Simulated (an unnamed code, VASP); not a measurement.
# AlCu in two plane-wave programs

One calculation is typed for both programs; each brings its own data sets. How far apart do they land? The cell is taken from a series of runs on this material, whose earlier steps may have relaxed, scaled, displaced or heated it; both programs get it as it stands.

Calculated with the unnamed code; plane waves, with VASP 6.6.1 beside it; PBEsol.

### Step 1. The starting structure

Symmetry: Pm-3m, No. 221, cubic system. The conventional cell has a = 2.955 Å, b = 2.955 Å, c = 2.955 Å, α = 90.00°, β = 90.00°, γ = 90.00°. Nearest to Al lie 8 Cu at 2.56 Å. Nearest to Cu lie 8 Al at 2.56 Å. Farther neighbours are not listed.

### Step 2. VASP: relaxation of cell and atoms, PBEsol

The relaxed volume is the usual yardstick between codes: in a stiff, nearly cubic crystal its relative difference is about their pressure difference at one cell divided by the bulk modulus.

Lines of VASP's logs that name or quote its potential files are left out.

INCAR

```
SYSTEM = AlCu
PREC = Accurate
ENCUT = 600
EDIFF = 1E-07
NELM = 120
ISMEAR = 1
SIGMA = 0.15
LREAL = .FALSE.
ALGO = Normal
GGA = PS
NBANDS = 13
LASPH = .TRUE.
LORBIT = 11
LWAVE = .FALSE.
LCHARG = .FALSE.
ISIF = 3
IBRION = 2
NSW = 80
EDIFFG = -0.005
GGA_COMPAT = .FALSE.
NELMIN = 4
KPAR = 2
```

POSCAR

```
AlCu
1.0
    2.9552030000      0.0000000000      0.0000000000
    0.0000000000      2.9552030000      0.0000000000
    0.0000000000      0.0000000000      2.9552030000
Al Cu
1 1
Direct
    0.0000000000      0.0000000000      0.0000000000
    0.5000000000      0.5000000000      0.5000000000
```

KPOINTS

```
Automatic mesh
0
Gamma
12 12 12
0 0 0
```

PAW data sets: Al and Cu (PBE family, release 64).

On the command line:

```bash
$ mpirun -np 2 vasp_std
```

Numbers of over 12 decimals in the logs are rounded to 6 here.

What it wrote:

```text
[banner, memory and clock lines left out]
running    2 mpi-ranks, on    1 nodes
 distrk:  each k-point on    1 cores,    2 groups
 distr:  one band on    1 cores,    1 groups

 POSCAR found type information on POSCAR AlCu
 POSCAR found :  2 types and       2 ions
|                                                                             |
|               ----> ADVICE to this user running VASP <----                  |
|                                                                             |
|     You enforced a specific xc type in the INCAR file but a different       |
|     [... a line on the potential file left out ...]
|     I HOPE YOU KNOW WHAT YOU ARE DOING!                                     |
|                                                                             |

 LDA part: xc-table for (Slater+PW92), standard interpolation
 POSCAR, INCAR and KPOINTS ok, starting setup
 FFT: planning ... GRIDC
 FFT: planning ... GRID_SOFT
 FFT: planning ... GRID
 WAVECAR not read
 entering main loop
       N       E                     dE             d eps       ncg     rms          rms(c)
DAV:   1     0.566362578842E+02    0.56636E+02   -0.67631E+03  2247   0.154E+03
DAV:   2    -0.853275491420E+01   -0.65169E+02   -0.58972E+02  2289   0.229E+02
DAV:   3    -0.108345030027E+02   -0.23017E+01   -0.22419E+01  2649   0.499E+01
DAV:   4    -0.108750613873E+02   -0.40558E-01   -0.40535E-01  2586   0.542E+00
DAV:   5    -0.108764740592E+02   -0.14127E-02   -0.14126E-02  3158   0.107E+00    0.129E+01
DAV:   6    -0.115099588428E+02   -0.63348E+00   -0.47233E+01  2514   0.181E+02    0.101E+01
DAV:   7    -0.878192429234E+01    0.27280E+01   -0.88560E+00  2607   0.828E+01    0.132E+00
DAV:   8    -0.873913132869E+01    0.42793E-01   -0.59188E-01  3060   0.186E+01    0.113E+00
DAV:   9    -0.871866359804E+01    0.20468E-01   -0.71201E-02  2968   0.650E+00    0.596E-02
DAV:  10    -0.871882349728E+01   -0.15990E-03   -0.11563E-03  3222   0.452E-01    0.748E-02
DAV:  11    -0.871871430707E+01    0.10919E-03   -0.41495E-04  2867   0.545E-01    0.763E-03
DAV:  12    -0.871871481201E+01   -0.50495E-06   -0.17130E-05  3412   0.642E-02    0.612E-03
DAV:  13    -0.871871491166E+01   -0.99647E-07   -0.20768E-07  2091   0.682E-03
   1 F= -.87187149E+01 E0= -.87185383E+01  d E =-.871871E+01
 curvature:   0.00 expect dE= 0.000E+00 dE for cont linesearch  0.000E+00
 trial: gam= 0.00000 g(F)=  0.000E+00 g(S)=  0.132E-02 ort = 0.000E+00 (trialstep = 0.100E+01)
 search vector abs. value=  0.132E-02
 bond charge predicted
       N       E                     dE             d eps       ncg     rms          rms(c)
DAV:   1    -0.874536384086E+01   -0.26649E-01   -0.35724E-01  2474   0.160E+01    0.137E+00
DAV:   2    -0.873934959985E+01    0.60142E-02   -0.37968E-01  2569   0.171E+01    0.931E-01
DAV:   3    -0.871937687106E+01    0.19973E-01   -0.10823E-01  2549   0.907E+00    0.240E-01
DAV:   4    -0.871845408355E+01    0.92279E-03   -0.16384E-03  3073   0.952E-01    0.149E-02
DAV:   5    -0.871845535390E+01   -0.12704E-05   -0.36850E-05  3181   0.914E-02    0.134E-02
DAV:   6    -0.871845499385E+01    0.36004E-06   -0.37518E-06  3327   0.307E-02    0.111E-03
DAV:   7    -0.871845504987E+01   -0.56016E-07   -0.11928E-07  1483   0.728E-03
   2 F= -.87184550E+01 E0= -.87182855E+01  d E =0.259862E-03
 trial-energy change:    0.000260  1 .order   -0.000054   -0.001320    0.001212
 step:   0.3518(harm=  0.5212)  dis= 0.00000  next Energy=    -8.718933 (dE=-0.219E-03)
 bond charge predicted
       N       E                     dE             d eps       ncg     rms          rms(c)
DAV:   1    -0.873039085288E+01   -0.11936E-01   -0.15025E-01  2479   0.102E+01    0.912E-01
DAV:   2    -0.872878489127E+01    0.16060E-02   -0.17563E-01  2564   0.116E+01    0.634E-01
DAV:   3    -0.871917198337E+01    0.96129E-02   -0.47538E-02  2549   0.611E+00    0.138E-01
DAV:   4    -0.871884853606E+01    0.32345E-03   -0.43751E-04  2569   0.279E-01    0.199E-02
DAV:   5    -0.871884122701E+01    0.73090E-05   -0.31303E-05  3232   0.128E-01    0.669E-03
DAV:   6    -0.871884074623E+01    0.48078E-06   -0.21773E-06  3306   0.199E-02    0.111E-03
DAV:   7    -0.871884065255E+01    0.93679E-07   -0.94164E-08  1352   0.697E-03
   3 F= -.87188407E+01 E0= -.87186643E+01  d E =-.125741E-03
 curvature:  -0.23 expect dE=-0.349E-06 dE for cont linesearch -0.349E-06
 trial: gam=-0.03289 g(F)=  0.214E-67 g(S)=  0.153E-05 ort = 0.449E-04 (trialstep = 0.870E+00)
 search vector abs. value=  0.187E-08
 reached required accuracy - stopping structural energy minimisation
```

OUTCAR, selected parts (step 2):

```text
ion  position               nearest neighbor table
   1  0.000  0.000  0.000-   2 2.56   2 2.56   2 2.56   2 2.56   2 2.56   2 2.56   2 2.56   2 2.56

  LATTYP: Found a simple cubic cell.
 ALAT       =     2.9552030000

 Subroutine GETGRP returns: Found 48 space group operations
 (whereof 48 operations were pure point group operations)

The static configuration has the point symmetry O_h .

 Found     84 irreducible k-points:

   k-points           NKPTS =     84   k-points in BZ     NKDIM =     84   number of bands    NBANDS=     13

   dimension x,y,z NGX =    24 NGY =   24 NGZ =   24
   dimension x,y,z NGXF=    48 NGYF=   48 NGZF=   48

   ENCUT  =  600.0 eV  44.10 Ry    6.64 a.u.   5.90  5.90  5.90*2*pi/ulx,y,z

   NELECT =      14.0000    total number of electrons

 k-points in reciprocal lattice and weights: Automatic mesh
   0.00000000  0.00000000  0.00000000       0.001
   0.08333333  0.00000000  0.00000000       0.003
   0.16666667  0.00000000  0.00000000       0.003
   0.25000000  0.00000000  0.00000000       0.003
   0.33333333  0.00000000  0.00000000       0.003
   0.41666667  0.00000000  0.00000000       0.003
   0.50000000  0.00000000  0.00000000       0.002
   0.08333333  0.08333333  0.00000000       0.007
   0.16666667  0.08333333  0.00000000       0.014
[...]
0.50000000  0.50000000  0.41666667       0.003
   0.50000000  0.50000000  0.50000000       0.001

 average (electrostatic) potential at core
       1 -71.3150       2 -63.0671

 E-fermi :   9.4423

 k-point     1 :       0.0000    0.0000    0.0000
  band No.  band energies     occupation
    ...
      2       4.3605      2.00000
      3       4.3605      2.00000
      4       5.4393      2.00000
      5       5.4393      2.00000
      6       5.4393      2.00000
      7      13.3815      0.00000
      8      13.3815      0.00000
      9      13.3815      0.00000
     10      15.8284      0.00000
     11      15.8284      0.00000
    ...

 k-point     2 :       0.0833    0.0000    0.0000
  band No.  band energies     occupation
    ...
      2       4.3662      2.00000
      3       4.3790      2.00000
      4       5.4051      2.00000
      5       5.4051      2.00000
      6       5.4430      2.00000
      7      12.0731     -0.00000
      8      13.5272      0.00000
      9      13.5272      0.00000
     10      15.8684      0.00000
     11      16.9209      0.00000
    ...

 k-point     3 :       0.1667    0.0000    0.0000
  band No.  band energies     occupation
    ...
      2       4.3592      2.00000
      3       4.4299      2.00000
      4       5.3148      2.00000
      5       5.3148      2.00000
      6       5.4533      2.00000
      7      10.1077     -0.00000
      8      13.9530      0.00000
      9      13.9530      0.00000
     10      15.9861      0.00000
     11      18.1098      0.00000
    ...

  Total        0.0045987      0.0045987      0.0045987      0.0000000     -0.0000000     -0.0000000
  in kB        0.2845042      0.2845042      0.2845042      0.0000000     -0.0000000     -0.0000000
  external PRESSURE =       0.2845042 kB  Pullay stress =       0.0000000 kB

  energy-cutoff  :      600.00
  volume of cell :       25.90
      direct lattice vectors                 reciprocal lattice vectors
     2.958589769  0.000000000 -0.000000000     0.337998870  0.000000000  0.000000000
     0.000000000  2.958589769  0.000000000     0.000000000  0.337998870  0.000000000
    -0.000000000  0.000000000  2.958589769     0.000000000  0.000000000  0.337998870

 POSITION                                       TOTAL-FORCE (eV/Angst)
 -----------------------------------------------------------------------------------
      0.00000      0.00000      0.00000         0.000000      0.000000      0.000000
      1.47929      1.47929      1.47929        -0.000000      0.000000      0.000000
 -----------------------------------------------------------------------------------
    total drift:                                0.000000      0.000000     -0.000000

  FREE ENERGIE OF THE ION-ELECTRON SYSTEM (eV)
  ---------------------------------------------------
  free  energy   TOTEN  =        -8.7188406526 eV

  energy  without entropy=       -8.7183116155  energy(sigma->0) =       -8.71866431

 reached required accuracy - stopping structural energy minimisation

 total charge
# of ion       s       p       d       tot
------------------------------------------
    1        0.377   0.387   0.000   0.763
    2        0.490   0.471   9.140  10.101
--------------------------------------------------
tot          0.867   0.858   9.140  10.864

[... 3 further parts left out ...]
```

CONTCAR:

```
AlCu
   1.00000000000000
     2.9585897694419714    0.0000000000000000   -0.0000000000000000
     0.0000000000000000    2.9585897694419714    0.0000000000000000
    -0.0000000000000000    0.0000000000000000    2.9585897694419714
  Al              Cu
     1     1
Direct
     0.0000000000000000    0.0000000000000000    0.0000000000000000
     0.5000000000000000    0.5000000000000000    0.5000000000000000
```

### Step 3. The unnamed code: relaxation of cell and atoms, PBEsol

The unnamed code runs on its default PAW (the set named soft_2) files.

The same cell, functional, mesh and smearing now go to the unnamed code, which takes its cutoff from its data sets.

input.yaml

```yaml
crystal:
  lattice:
    - [2.9552029771, 0.0, 0.0]
    - [0.0, 2.9552029771, 0.0]
    - [0.0, 0.0, 2.9552029771]
  atoms:
    - { symbol: Al, position: [0.0, 0.0, 0.0] }
    - { symbol: Cu, position: [0.5, 0.5, 0.5] }
kpoints:
  mp_grid: { grid: [12, 12, 12] }
hamiltonian:
  xc: pbesol
scf:
  occupations: { method: methfessel_paxton, width: 0.15 }
output:
  forces: true
  stress: true
  eigenvalues: true
  write_density: true
  write_potential: true
  elf: true
  volumetric_format: npy
relax:
  adjacent_minimum: "off"
  f_tol: 0.001
  max_steps: 60
  cell: { stress_tol: 0.01 }
```

On the command line:

```bash
$ dft run input.yaml --threads 4 --pin off --max-ram 7168MiB --backend cpu --events-out ev --progress --plain --runs-dir out
```

What it wrote:

```text
Engine: dft, x86_64-unknown-linux-gnu
Pseudopotentials: kind: paw
Pseudopotential: Al, paw, valence charge 3, recommended cutoff 420 eV (normal), Al.paw
Pseudopotential: Cu, paw, valence charge 19, recommended cutoff 420 eV (normal), Cu.paw
Functional definition: PBEsol
  exchange = pbesol_x
  correlation = pbesol_c
Crystal: 2 atoms, lattice volume = 25.808 Å³
Basis set: ecut = 420 eV, 485 PW (Γ), exchange–correlation on 40×40×40 points (8 copies of the dense FFT grid, shifted against one another)
Bands: 15, of which v1, the nominal top of the filled ones, is band 11 counted from 1 (10 counted from 0)
Symmetry: 48 space group operations
Space group: Pm-3m (ITA 221), of the structure as read, at distance tolerance 3.0e-5 Å
k-points: 84 of 1728
Non-local potential: Al, projectors of the file, l = 0: 2, l = 1: 2, l = 2: 1
Non-local potential: Cu, projectors of the file, l = 0: 3, l = 1: 2, l = 2: 3, l = 3: 1
PAW form: soft (Blöchl's): semilocal exchange-correlation on the pseudo side does not see the compensation charge
PAW frozen core: Al, regenerated for the run's functional, and the local potential with it (the file was generated under x = pbe(κ = 0.804, μ = 0.219515), c = pbe(β = 0.066725))
PAW frozen core: Cu, regenerated for the run's functional, and the local potential with it (the file was generated under x = pbe(κ = 0.804, μ = 0.219515), c = pbe(β = 0.066725))
PAW one-centre angular grid: Al, 110 points (default); XC on 64 Gauss nodes
PAW one-centre angular grid: Cu, 590 points (default); XC on 64 Gauss nodes
Initial density: superposition of atomic densities (neutral atoms: chi_scale 0, normalization atom), corrected by the library's trained network
Initial wavefunctions: pseudopotential atomic-orbital guess
Functional: x = pbesol(κ = 0.804, μ = 0.123457), c = pbesol(β = 0.046)
SCF iter   1: F=—  HF=-7113.651414 eV  |F-HF|=—  |Δ(HF+E_count)|=         —  Δρ=1.77e-2  dr2=4.15e-2  ethr=1.77e-3  ⟨swp⟩=4.2  Hψ=5638  notcnv=0
preconditioner: auto → none  [metal: Δε(μ)=0.032 eV  Ē_g=9.943 eV  σ=0.150 eV  W_gap=0.18  n_scr=6 (ndim 8)  ℏωp=27.3 eV  f_vac=0.000  D(μ)=0.53/eV (n_scr^D=0)  sad-step TF]
SCF iter   2: F=—  HF=-7113.643586 eV  |F-HF|=—  |Δ(HF+E_count)|=   7.83e-3  S|Δr|=    0.00e0  Δρ=3.07e-3  dr2=1.27e-3  ethr=1.89e-4  ⟨swp⟩=2.6  Hψ=2526  notcnv=0  defer=1
SCF iter   3: F=—  HF=-7113.643102 eV  |F-HF|=—  |Δ(HF+E_count)|=   4.84e-4  S|Δr|=    0.00e0  Δρ=1.45e-3  dr2=2.73e-4  ethr=5.78e-6  ⟨swp⟩=1.2  Hψ=1270  notcnv=0  defer=1
SCF iter   4: F=—  HF=-7113.643003 eV  |F-HF|=—  |Δ(HF+E_count)|=   9.86e-5  S|Δr|=    0.00e0  Δρ=7.00e-5  dr2=5.70e-7  ethr=1.24e-6  ⟨swp⟩=2.0  Hψ=1827  notcnv=0  defer=2
SCF iter   5: F=—  HF=-7113.642932 eV  |F-HF|=—  |Δ(HF+E_count)|=   7.19e-5  S|Δr|=    0.00e0  Δρ=1.04e-5  dr2=1.39e-8  ethr=4.55e-10  ⟨swp⟩=8.2  Hψ=8471  notcnv=0
SCF iter   6: F=-7113.642932 eV  HF=-7113.642932 eV  |F-HF|=2.47e-10  |Δ(HF+E_count)|=   1.35e-8  S|Δr|=    0.00e0  Δρ=1.76e-6  dr2=3.71e-10  ethr=6.30e-11  ⟨swp⟩=4.4  Hψ=6431  notcnv=0
SCF 1 converged in 6 iterations: F = -7113.642932 eV  dr2 = 3.71e-10
  greatest PAW one-centre occupation: 1.000 electrons in one spin orbital (limit 2), on the Cu atom at site 1 (counted from 0), in its partial waves of l = 0
relax step   1: F+E_penalty+E_count = -7113.64293151 eV  Δ(F+E_penalty+E_count) = +0.000e0 eV  max|allowed force component| = 8.110e-29 eV/Å  Δτ_max = 0.0000 Å  P = -0.020 GPa  Ω = 25.808 Å³  (6 SCF iters, dr2 threshold 1.00e-7 eV, accepted)
[...]
relax step   2: F+E_penalty+E_count = -7113.64293290 eV  Δ(F+E_penalty+E_count) = -1.398e-6 eV  max|allowed force component| = 1.683e-29 eV/Å  Δτ_max = 0.0000 Å  P = -0.007 GPa  Ω = 25.806 Å³  energy of the carried Pulay correction = +1.182e-6 eV  (4 SCF iters, dr2 threshold 9.75e-10 eV, accepted)
[...]
relax step   3: F+E_penalty+E_count = -7113.64293290 eV  Δ(F+E_penalty+E_count) = -1.437e-10 eV  max|allowed force component| = 5.995e-29 eV/Å  Δτ_max = 0.0000 Å  P = -0.007 GPa  Ω = 25.806 Å³  stress off target by 7.13e-3 GPa  SCF on the basis re-selected at this cell (its energy is not comparable with the rows above)  (7 SCF iters)
basis re-selected at this cell: Δ(F+E_penalty+E_count) = -1.437e-10 eV, ΔP = -0.000 GPa vs the last step (what re-selecting the basis moved, of the pressure what is left beyond the Pulay correction that the steps carried, after the strain that the cell walked since its last selection, with what the two solves' SCF thresholds leave and, on support functions, any second-order correction that the steps lacked; it is no  [...]
SCF converged after 7 iterations
Stability not checked: this state was not tested for a lower state beside it, because cold or Methfessel-Paxton smearing, or corrected tetrahedra, fill the levels in a way that the test cannot read (fill_not_monotonic; see scf.lower_state_search)
Free energy (F): -7113.642933 eV
Harris-Foulkes:  -7113.642933 eV  (|F-HF|=9.09e-13)
Internal energy: -7113.642521 eV  (E = F + TS)
E sigma→0 (E₀):  -7113.642830 eV
Entropy (-TS):   -0.000412 eV (-0.206 meV/atom)
Fermi energy:    13.653948 eV
--- Per-component energies (eV) ---
  E_band       = -421.127607
  E_kinetic    = 325.225737
  E_local      = -5147.323684  (includes V_loc(G=0)·N_el)
  E_nonlocal   = 398.365483
  E_hartree    = 2298.857368
  E_xc         = -129.970642
  E_vxc        = -146.608736  (∫ρ·V_xc dr)
  E_paw        = -2078.549947  (= ΣΔE_a)
  E_vpaw       = -448.501442  (= ΣTr[D̂ρ^β])
  E_aug_tail   = 0.000301  (compensation charges beyond the density's cutoff)
  E_ewald      = -2780.472477
  E_core_change = 0.225341  (= ΣΔE_core)
  E_smearing   = -0.000412  (= −TS)
  E_closure    = 0.000000  (closes the sum)
  Σ components = -7113.642933   (vs F -7113.642933, Δ=0.00e0)
--- Forces (eV/Å), atoms counted from 1 ---
  atom   1  Al    -0.00000000     0.00000000     0.00000000
  atom   2  Cu     0.00000000     0.00000000     0.00000000
  max |Σ_I F_I| component: 1.16e-28 eV/Å
--- Stress (GPa, compression-positive) ---
       -0.007134       0.000000       0.000000
        0.000000      -0.007134       0.000000
        0.000000       0.000000      -0.007134
  P = ⅓ Tr σ = -0.0071 GPa (-0.071 kbar)
--- Band table (eV; the first three rows and the last of 84) ---
  k-point 0: bands = [... 7 lower, 9.6773, 9.6773, 9.6773, 17.5806, 17.5806, 17.5806, 20.0417, 20.0417]
  k-point 1: bands = [... 7 lower, 9.6423, 9.6423, 9.6811, 16.2774, 17.7269, 17.7269, 20.0803, 21.1283]
  k-point 2: bands = [... 7 lower, 9.5498, 9.5498, 9.6916, 14.3158, 18.1542, 18.1542, 20.1941, 22.3161]
  k-point 83: bands = [... 7 lower, 10.1074, 10.1074, 14.2896, 14.2896, 14.2896, 15.7799, 15.9785, 15.9785]
--- Relaxed structure (2 steps of the walk, 2 accepted, 1 SCFs on fresh bases) ---
  F+E_penalty+E_count = -7113.64293290 eV   max|allowed force component| = 5.995e-29 eV/Å   (the final SCF, on the basis selected at the relaxed cell)
  cell:  # Å, volume = 25.8059 Å³
    - [2.955105, 0.0, 0.0]
    - [0.0, 2.955105, 0.0]
    - [0.0, 0.0, 2.955105]
  atoms:
    - { symbol: Al, position: [0.0, 0, 0] }
    - { symbol: Cu, position: [0.500000, 0.500000, 0.500000] }
```

Elapsed: 2.2 s, on 4 threads of Intel Xeon 6975P-C (Granite Rapids), shared host.

### Step 4. Differences

Known differences besides the potentials themselves: the data sets hold 22 valence electrons in the unnamed code (on its default PAW (the set named soft_2) files) and 14 in VASP; the cutoff is 420 eV in the unnamed code and 600 eV in VASP; the unnamed code makes its cores anew for this functional, VASP keeps those of its PBE data sets; the unnamed code adds a Pulay correction to the stress that steers its cell, VASP none. Total energies have different zeros and are not compared.

The two programs side by side:

| quantity | unnamed code | VASP | difference |
| --- | --- | --- | --- |
| volume (Å³) | 25.81 | 25.90 | -0.35 % |
| edge a after relaxation, in the typed setting (Å) | 2.955 | 2.959 | -0.12 % |

### Step 5. What came out

| Property | Result |
| --- | --- |
| difference in volume (relaxation of cell and atoms, PBEsol) | -0.35 % |

In words: The difference in volume is -0.35 % (relaxation of cell and atoms, PBEsol), within the 1.2 % picked in this series as the mark of a large difference, as far as the stopping tolerances let one tell. The data sets hold unlike numbers of valence electrons (22 in the unnamed code and 14 in VASP), so part of the differences may come from the potentials. 1 further pair of this series is not shown here. How closely two codes agree says nothing of how well the functional describes the real material.

[Lines on the potential files, build, host, timing and source positions are cut from VASP's logs without a mark.]

[Logs are printed without paths, hosts, clocks, repeated set-up lines and the standing remarks that a program may print on its own settings, such as how far it seeks lower states.]

[Hosts, paths, dates, database ids (printed as entryN), source tags and the programs' standing remarks are cut or masked in the printed files.]

[VASP runs that did not converge can be left out without a line of their own.]
